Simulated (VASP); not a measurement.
# glycol on the (1 0 0) face of ZrC, part 10 of 12

Aim: how strongly glycol binds to the (1 0 0) face of ZrC, and how it shifts the vacuum level. The molecule starts over a bridge site, upright. The start is a cell from a database of measured crystal structures.

VASP 6.6.1, plane waves and PAW; the level of theory is named at each step.

So far. Step 10 (Other level, slab with the molecule, functional PBE …): Energy at zero smearing: -278.2016 eV, to be combined with the other two runs at this level. Step 11 (Other level, clean slab, functional PBE, disp none): Energy at zero smearing: -224.5830 eV, to be combined with the other two runs at this level.

## Step 12: Other level, free molecule, functional PBE, disp none

This step: PBE; plane waves and PAW (C, O, H) (VASP 6.6.1).

System of this step: H3CO (glycol). The cell holds 10 atoms: 2 C, 2 O and 6 H. Its edges and angles: a = 14.000 Å, b = 14.500 Å, c = 16.000 Å, α = 90.0°, β = 90.0°, γ = 90.0°. Vacuum lies along a, b and c.

Contents of INCAR:

```
SYSTEM = H3CO
PREC = Normal
ENCUT = 400
EDIFF = 1E-05
NELM = 120
ISMEAR = 0
SIGMA = 0.01
LREAL = Auto
ALGO = Fast
GGA = PE
NBANDS = 23
LORBIT = 11
LWAVE = .FALSE.
LCHARG = .FALSE.
LASPH = .TRUE.
ISYM = 0
```

Contents of POSCAR:

```
H3CO
1.0
   14.0000000000      0.0000000000      0.0000000000
    0.0000000000     14.5000000000      0.0000000000
    0.0000000000      0.0000000000     16.0000000000
C O H
2 2 6
Direct
    0.4863826965      0.4818516323      0.5169118216
    0.4728788276      0.4945368232      0.4241252355
    0.5222693551      0.5676517535      0.5477324377
    0.5602366383      0.5163315173      0.3840280021
    0.5454106410      0.5591991759      0.6045708477
    0.5383144803      0.4255107116      0.5282173401
    0.4174680742      0.4636790340      0.5469589882
    0.4460541040      0.4300877190      0.3959741597
    0.4186261870      0.5491768246      0.4131555622
    0.5885557759      0.5664329684      0.4167068853
```

Contents of KPOINTS:

```
Automatic mesh
0
Gamma
1 1 1
0 0 0
```

The projector-augmented-wave data sets are C, O and H (PBE family, release 64).

Started as:

```
> export OMP_NUM_THREADS=5
> mpirun -np 1 vasp_gam
```

Log:

```text
[banner, memory and clock lines left out]
running    1 mpi-ranks, on    1 nodes
 distrk:  each k-point on    1 cores,    1 groups
 distr:  one band on    1 cores,    1 groups
 Offloading initialized ...    1 GPUs detected
 POSCAR found type information on POSCAR C O H
 POSCAR found :  3 types and      10 ions
 LDA part: xc-table for (Slater+PW92), standard interpolation
 POSCAR, INCAR and KPOINTS ok, starting setup
 FFT: planning ... GRIDC
 FFT: planning ... GRID_SOFT
 FFT: planning ... GRID
 WAVECAR not read
 entering main loop
       N       E                     dE             d eps       ncg     rms          rms(c)
DAV:   1     0.206618067576E+03    0.20662E+03   -0.61241E+03    62   0.508E+02
DAV:   2     0.469810445810E+02   -0.15964E+03   -0.15462E+03    84   0.111E+02
DAV:   3    -0.463094708266E+02   -0.93291E+02   -0.92585E+02    68   0.807E+01
DAV:   4    -0.582784894126E+02   -0.11969E+02   -0.11957E+02    60   0.393E+01
DAV:   5    -0.584622071004E+02   -0.18372E+00   -0.18366E+00    76   0.596E+00    0.128E+01
RMM:   6    -0.541923142987E+02    0.42699E+01   -0.81071E+00    66   0.135E+01    0.622E+00
RMM:   7    -0.534980371224E+02    0.69428E+00   -0.33606E+00    66   0.748E+00    0.318E+00
RMM:   8    -0.533349313054E+02    0.16311E+00   -0.37532E-01    66   0.323E+00    0.657E-01
RMM:   9    -0.533151522394E+02    0.19779E-01   -0.12989E-01    70   0.130E+00    0.310E-01
RMM:  10    -0.533169327452E+02   -0.17805E-02   -0.25102E-02    64   0.713E-01    0.237E-01
RMM:  11    -0.533158584178E+02    0.10743E-02   -0.99726E-03    66   0.562E-01    0.153E-01
RMM:  12    -0.533217904815E+02   -0.59321E-02   -0.90193E-03    66   0.354E-01    0.798E-02
RMM:  13    -0.533247819497E+02   -0.29915E-02   -0.45685E-03    67   0.266E-01    0.772E-02
RMM:  14    -0.533304489910E+02   -0.56670E-02   -0.17137E-03    66   0.174E-01    0.244E-02
RMM:  15    -0.533329092226E+02   -0.24602E-02   -0.86837E-04    66   0.121E-01    0.340E-02
RMM:  16    -0.533358992213E+02   -0.29900E-02   -0.11008E-03    66   0.141E-01    0.388E-02
RMM:  17    -0.533360609503E+02   -0.16173E-03   -0.22997E-04    67   0.524E-02    0.187E-02
RMM:  18    -0.533366518945E+02   -0.59094E-03   -0.33786E-04    66   0.788E-02    0.211E-02
RMM:  19    -0.533366604703E+02   -0.85759E-05   -0.31504E-05    59   0.262E-02
   1 F= -.53336660E+02 E0= -.53336660E+02  d E =-.358182E-39
```

Elapsed: 13 s, on 1 × NVIDIA H100 80GB HBM3, 81559 MiB with 1 MPI rank of AMD EPYC 7R13 (Zen 3), card shared with another run, shared host; peak memory 2 GiB.

OUTCAR, selected parts (step 12):

```text
   NELECT =      26.0000    total number of electrons

 E-fermi :  -5.9796

 k-point     1 :       0.0000    0.0000    0.0000
  band No.  band energies     occupation
    ...
      9      -9.7956      2.00000
     10      -8.4828      2.00000
     11      -7.7522      2.00000
     12      -6.5820      2.00000
     13      -6.0721      2.00000
     14      -0.7761      0.00000
     15      -0.1125      0.00000
     16       0.0906      0.00000
     17       0.2281      0.00000
     18       0.3321      0.00000
    ...

  Total       -1.6126467     -1.6643895     -1.3785166      0.4103722      0.1225602     -0.1500817
  in kB       -0.7954883     -0.8210120     -0.6799963      0.2024289      0.0604566     -0.0740325
  external PRESSURE =      -0.7654989 kB  Pullay stress =       0.0000000 kB

 POSITION                                       TOTAL-FORCE (eV/Angst)
 -----------------------------------------------------------------------------------
      6.80936      6.98685      8.27059        -0.096109     -0.345821      0.147650
      6.62030      7.17078      6.78600        -0.377546     -0.068674     -0.118698
      7.31177      8.23095      8.76372         0.126234      0.246559      0.249025
      7.84331      7.48681      6.14445         0.302737      0.161125     -0.117450
      7.63575      8.10839      9.67313        -0.020986      0.019482     -0.073644
      7.53640      6.16991      8.45148        -0.069904      0.058707      0.003004
      5.84455      6.72335      8.75134         0.071789      0.014167     -0.039715
      6.24476      6.23627      6.33559         0.036787      0.067329      0.025670
      5.86077      7.96306      6.61049         0.058906     -0.061860      0.011879
      8.23978      8.21328      6.66731        -0.031909     -0.091014     -0.087721
 -----------------------------------------------------------------------------------
    total drift:                                0.005591     -0.002345      0.010436

  FREE ENERGIE OF THE ION-ELECTRON SYSTEM (eV)
  ---------------------------------------------------
  free  energy   TOTEN  =       -53.3366604703 eV

  energy  without entropy=      -53.3366604703  energy(sigma->0) =      -53.33666047

[... 5 parts as in an earlier step ...]

[... 4 further parts left out ...]
```

Numbers from this step:

| Item | Value |
| --- | --- |
| electronic steps | 19 |
| electrons | 26 |
| free energy (TOTEN) | -53.3367 eV |
| gap between the highest filled and lowest empty level | 5.296 eV |

Force by atom:

```
atom  x (eV/Å)  y (eV/Å)  z (eV/Å)   size
  C1    -0.096    -0.346     0.148  0.388
  C2    -0.378    -0.069    -0.119  0.402
  O3     0.126     0.247     0.249  0.372
  O4     0.303     0.161    -0.117  0.362
  H5    -0.021     0.019    -0.074  0.079
  H6    -0.070     0.059     0.003  0.091
  H7     0.072     0.014    -0.040  0.083
  H8     0.037     0.067     0.026  0.081
  H9     0.059    -0.062     0.012  0.086
 H10    -0.032    -0.091    -0.088  0.130
```

Energy at zero smearing: -53.3367 eV, to be combined with the other two runs at this level.

## Step 13: Other level, slab with the molecule, functional PBE, disp D3(BJ)

This step: PBE with D3(BJ); plane waves and PAW (Zr_sv, C, O, H) (VASP 6.6.1).

System of this step: Zr6H3C7O. The cell holds 34 atoms: 12 Zr, 14 C, 2 O and 6 H. Cell: a = 6.647 Å, b = 6.647 Å, c = 26.365 Å, α = 90.0°, β = 90.0°, γ = 90.0°. It derives from ZrC. Vacuum lies along c.

Contents of INCAR:

```
SYSTEM = Zr6H3C7O
PREC = Normal
ENCUT = 400
EDIFF = 1E-05
NELM = 120
ISMEAR = 1
SIGMA = 0.05
LREAL = Auto
ALGO = Fast
GGA = PE
IVDW = 12
NBANDS = 132
LASPH = .TRUE.
LORBIT = 11
LWAVE = .FALSE.
LCHARG = .FALSE.
IDIPOL = 3
LDIPOL = .TRUE.
DIPOL = 0.5 0.5 0.444
ISYM = 0
```

Contents of POSCAR:

```
Zr6H3C7O
1.0
    6.6473977128      0.0000000000      0.0000000000
    0.0000000000      6.6473977128      0.0000000000
    0.0000000000      0.0000000000     26.3646200000
Zr C O H
12 14 2 6
Direct
    0.5000000000      0.5000000000      0.2905408800
    0.5000000000      0.0000000000      0.2905408800
    0.0000000000      0.5000000000      0.2905408800
    0.0000000000      0.0000000000      0.2905408800
    0.7492648193      0.7506129138      0.3759246215
    0.7490856907      0.2488756626      0.3759870426
    0.2506934160      0.7507298665      0.3759414400
    0.2506328942      0.2486552488      0.3759988631
    0.9988883848      0.9995299510      0.4600790822
    0.0001634799      0.4996817146      0.4600221734
    0.5001169974      0.9990497681      0.4634702197
    0.4997177910      0.4995448499      0.4602448677
    0.2500000000      0.2500000000      0.2905408800
    0.2500000000      0.7500000000      0.2905408800
    0.7500000000      0.2500000000      0.2905408800
    0.7500000000      0.7500000000      0.2905408800
    0.5000670841      0.4994613115      0.3758091665
    0.4997338039      0.9998241354      0.3754040596
    0.9996094739      0.4993977054      0.3754182654
    0.9995950149      0.0000415802      0.3758314346
    0.7513334110      0.7491148231      0.4623005937
    0.7496558888      0.2494258426      0.4633266434
    0.2490429765      0.7472794922      0.4622214434
    0.2489184750      0.2511869787      0.4624991315
    0.2781080453      0.8616817043      0.6294726190
    0.2620048807      0.9282087588      0.5753946134
    0.3346565497      0.0325040124      0.6593572563
    0.4537943117      0.9831757928      0.5544503761
    0.3473881731      0.9901262298      0.6945682396
    0.3915525684      0.7398066228      0.6326723345
    0.1299176261      0.8012943940      0.6414140745
    0.2071121740      0.8048147515      0.5507477847
    0.1562510965      0.0567135223      0.5722527679
    0.5021502300      0.1041453529      0.5716314984
```

Contents of KPOINTS:

```
Automatic mesh
0
Gamma
3 3 1
0 0 0
```

Potentials, in the order of the species: Zr_sv, C, O and H (PBE family, release 64).

Started as:

```
> export OMP_NUM_THREADS=5
> mpirun -np 1 vasp_std
```

Log:

```text
[... set-up lines as in an earlier step ...]
 entering main loop
       N       E                     dE             d eps       ncg     rms          rms(c)
[... 5 cycles as in an earlier step ...]
RMM:   6    -0.278809497990E+03    0.55506E+02   -0.26274E+02  1630   0.284E+01    0.297E+01
[... 1 cycle as in an earlier step ...]
RMM:   8    -0.278331318085E+03    0.58151E+00   -0.76480E+00  1991   0.557E+00    0.372E+00
[... 8 cycles as in an earlier step ...]
WARNING in EDDRMM: call to ZHEGV failed, returncode =   6  3     38
WARNING in EDDRMM: call to ZHEGV failed, returncode =   8  4    100
RMM:  17    -0.278199113944E+03   -0.19964E-02   -0.49626E-03  2385   0.136E-01    0.351E-02
RMM:  18    -0.278200168487E+03   -0.10545E-02   -0.27641E-03  2372   0.101E-01    0.234E-02
RMM:  19    -0.278201152055E+03   -0.98357E-03   -0.15955E-03  2308   0.747E-02    0.142E-02
RMM:  20    -0.278201648194E+03   -0.49614E-03   -0.86921E-04  2242   0.562E-02    0.130E-02
[...]
RMM:  26    -0.278202272282E+03   -0.30487E-04   -0.54666E-05  1337   0.140E-02    0.156E-03
RMM:  27    -0.278202285734E+03   -0.13452E-04   -0.39573E-05  1312   0.117E-02    0.106E-03
RMM:  28    -0.278202291561E+03   -0.58272E-05   -0.21108E-05  1130   0.975E-03
   1 F= -.28530080E+03 E0= -.28530014E+03  d E =-.197332E-02
```

The job ended after 72 s (1 × NVIDIA H100 80GB HBM3, 81559 MiB with 1 MPI rank; peak memory 2.1 GiB).

OUTCAR, selected parts (step 13):

```text
 Edisp (eV)   -7.09851

  Total     -18.02638   -17.82713     1.71909     0.19823     0.72756     0.43406
  in kB     -24.79102   -24.51699     2.36420     0.27262     1.00058     0.59694
  external pressure =      -15.65 kB  Pullay stress =        0.00 kB

 POSITION                                       TOTAL-FORCE (eV/Angst)
 -----------------------------------------------------------------------------------
      3.32370      3.32370      7.66000        -0.008094     -0.018023      0.090423
      3.32370      0.00000      7.66000        -0.015152     -0.005556      0.290078
      0.00000      3.32370      7.66000         0.001327     -0.018989      0.314394
      0.00000      0.00000      7.66000        -0.010399     -0.000980      0.055815
      4.98066      4.98962      9.91111        -0.050234     -0.008536      0.027012
      4.97947      1.65438      9.91276        -0.047098      0.008170      0.016685
      1.66646      4.99040      9.91155         0.047045     -0.012634     -0.009045
      1.66606      1.65291      9.91307         0.044070      0.015399      0.036248
      6.64001      6.64427     12.12981        -0.002329      0.012473      0.144530
      0.00109      3.32158     12.12831        -0.003332     -0.024575      0.168948
      3.32448      6.64108     12.21922         0.012794      0.023619     -0.022978
      3.32182      3.32067     12.13418        -0.009785     -0.007601      0.128288
      1.66185      1.66185      7.66000        -0.015377      0.010516     -0.478366
      1.66185      4.98555      7.66000        -0.020935     -0.018253     -0.464523
[...]
-----------------------------------------------------------------------------------
    total drift:                                0.008002      0.008105      0.026333

  FREE ENERGIE OF THE ION-ELECTRON SYSTEM (eV)
  ---------------------------------------------------
  free  energy   TOTEN  =      -285.3008002208 eV

  energy  without entropy=     -285.2988269014  energy(sigma->0) =     -285.30014245

[... 2 parts as in an earlier step ...]

[... 1 further part left out ...]
[key lines of the parts left out:]
E-fermi :   0.8744
```

Energy at zero smearing: -285.3001 eV, to be combined with the other two runs at this level.

## Step 14: Other level, clean slab, functional PBE, disp D3(BJ)

This step: PBE with D3(BJ); plane waves and PAW (Zr_sv, C) (VASP 6.6.1).

System of this step: ZrC. The cell holds 24 atoms: 12 Zr and 12 C. Its edges and angles: a = 6.647 Å, b = 6.647 Å, c = 26.365 Å, α = 90.0°, β = 90.0°, γ = 90.0°. It derives from ZrC. Vacuum lies along c.

Contents of INCAR:

```
SYSTEM = ZrC
PREC = Normal
ENCUT = 400
EDIFF = 1E-05
NELM = 120
ISMEAR = 1
SIGMA = 0.05
LREAL = Auto
ALGO = Fast
GGA = PE
IVDW = 12
NBANDS = 120
LASPH = .TRUE.
LORBIT = 11
LWAVE = .FALSE.
LCHARG = .FALSE.
IDIPOL = 3
LDIPOL = .TRUE.
DIPOL = 0.5 0.5 0.376
```

Contents of POSCAR:

```
ZrC
1.0
    6.6473977128      0.0000000000      0.0000000000
    0.0000000000      6.6473977128      0.0000000000
    0.0000000000      0.0000000000     26.3646200000
Zr C
12 12
Direct
    0.5000000000      0.5000000000      0.2905408800
    0.5000000000      0.0000000000      0.2905408800
    0.0000000000      0.5000000000      0.2905408800
    0.0000000000      0.0000000000      0.2905408800
    0.7500000000      0.7500000000      0.3762181545
    0.7500000000      0.2500000000      0.3762181545
    0.2500000000      0.7500000000      0.3762181545
    0.2500000000      0.2500000000      0.3762181545
    0.0000000000      0.0000000000      0.4611178666
    0.0000000000      0.5000000000      0.4611178666
    0.5000000000      0.0000000000      0.4611178666
    0.5000000000      0.5000000000      0.4611178666
    0.2500000000      0.2500000000      0.2905408800
    0.2500000000      0.7500000000      0.2905408800
    0.7500000000      0.2500000000      0.2905408800
    0.7500000000      0.7500000000      0.2905408800
    0.5000000000      0.5000000000      0.3759915841
    0.5000000000      0.0000000000      0.3759915841
    0.0000000000      0.5000000000      0.3759915841
    0.0000000000      0.0000000000      0.3759915841
    0.7500000000      0.7500000000      0.4628627605
    0.7500000000      0.2500000000      0.4628627605
    0.2500000000      0.7500000000      0.4628627605
    0.2500000000      0.2500000000      0.4628627605
```

KPOINTS is that of step 13.

The projector-augmented-wave data sets are Zr_sv and C (PBE family, release 64).

Log:

```text
[... set-up lines as in an earlier step ...]
 entering main loop
       N       E                     dE             d eps       ncg     rms          rms(c)
[... 25 cycles as in an earlier step ...]
RMM:  26    -0.224583963333E+03   -0.34726E-05   -0.59265E-05   711   0.150E-02
   1 F= -.23112064E+03 E0= -.23111967E+03  d E =-.290716E-02
```

It took 47 s on 1 × NVIDIA H100 80GB HBM3, 81559 MiB with 1 MPI rank; peak memory 1.9 GiB.

Parts of OUTCAR (step 14):

```text
 Edisp (eV)   -6.53668

  Total     -16.70506   -16.70506     0.76668     0.00000     0.00000     0.00000
  in kB     -22.97384   -22.97384     1.05439     0.00000     0.00000     0.00000
  external pressure =      -14.96 kB  Pullay stress =        0.00 kB

 POSITION                                       TOTAL-FORCE (eV/Angst)
 -----------------------------------------------------------------------------------
      3.32370      3.32370      7.66000         0.000000      0.000000      0.289058
      3.32370      0.00000      7.66000         0.000000     -0.000000      0.289058
      0.00000      3.32370      7.66000        -0.000000     -0.000000      0.289058
      0.00000      0.00000      7.66000         0.000000      0.000000      0.289058
      4.98555      4.98555      9.91885        -0.000000     -0.000000     -0.022853
      4.98555      1.66185      9.91885        -0.000000      0.000000     -0.022853
      1.66185      4.98555      9.91885        -0.000000     -0.000000     -0.022853
      1.66185      1.66185      9.91885        -0.000000      0.000000     -0.022853
      0.00000      0.00000     12.15720        -0.000000     -0.000000      0.088330
      0.00000      3.32370     12.15720        -0.000000      0.000000      0.088330
      3.32370      0.00000     12.15720         0.000000     -0.000000      0.088330
      3.32370      3.32370     12.15720        -0.000000      0.000000      0.088330
      1.66185      1.66185      7.66000        -0.000000      0.000000     -0.436279
      1.66185      4.98555      7.66000        -0.000000      0.000000     -0.436279
[...]
-----------------------------------------------------------------------------------
    total drift:                                0.000000      0.000000      0.047128

  FREE ENERGIE OF THE ION-ELECTRON SYSTEM (eV)
  ---------------------------------------------------
  free  energy   TOTEN  =      -231.1206397858 eV

  energy  without entropy=     -231.1177326286  energy(sigma->0) =     -231.11967073

[... 2 parts as in an earlier step ...]

[... 1 further part left out ...]
[key lines of the parts left out:]
E-fermi :  -0.0410
```

Dispersion corrections of this kind ignore metallic screening and tend to overbind metals.

Energy at zero smearing: -231.1197 eV, to be combined with the other two runs at this level.

(Continued in part 11 of 12.)

[Lines on the potential files, build, host, timing and source positions are cut from VASP's logs without a mark.]

[Logs are printed without paths, hosts, clocks, repeated set-up lines and the standing remarks that a program may print on its own settings, such as how far it seeks lower states.]

[Hosts, paths, dates, database ids (printed as entryN), source tags and the programs' standing remarks are cut or masked in the printed files.]

[Runs that stopped without an error message from VASP are left out.]

[In band tables of VASP the shares of atoms and orbitals are scaled to a sum of 1 inside the atoms' spheres.]
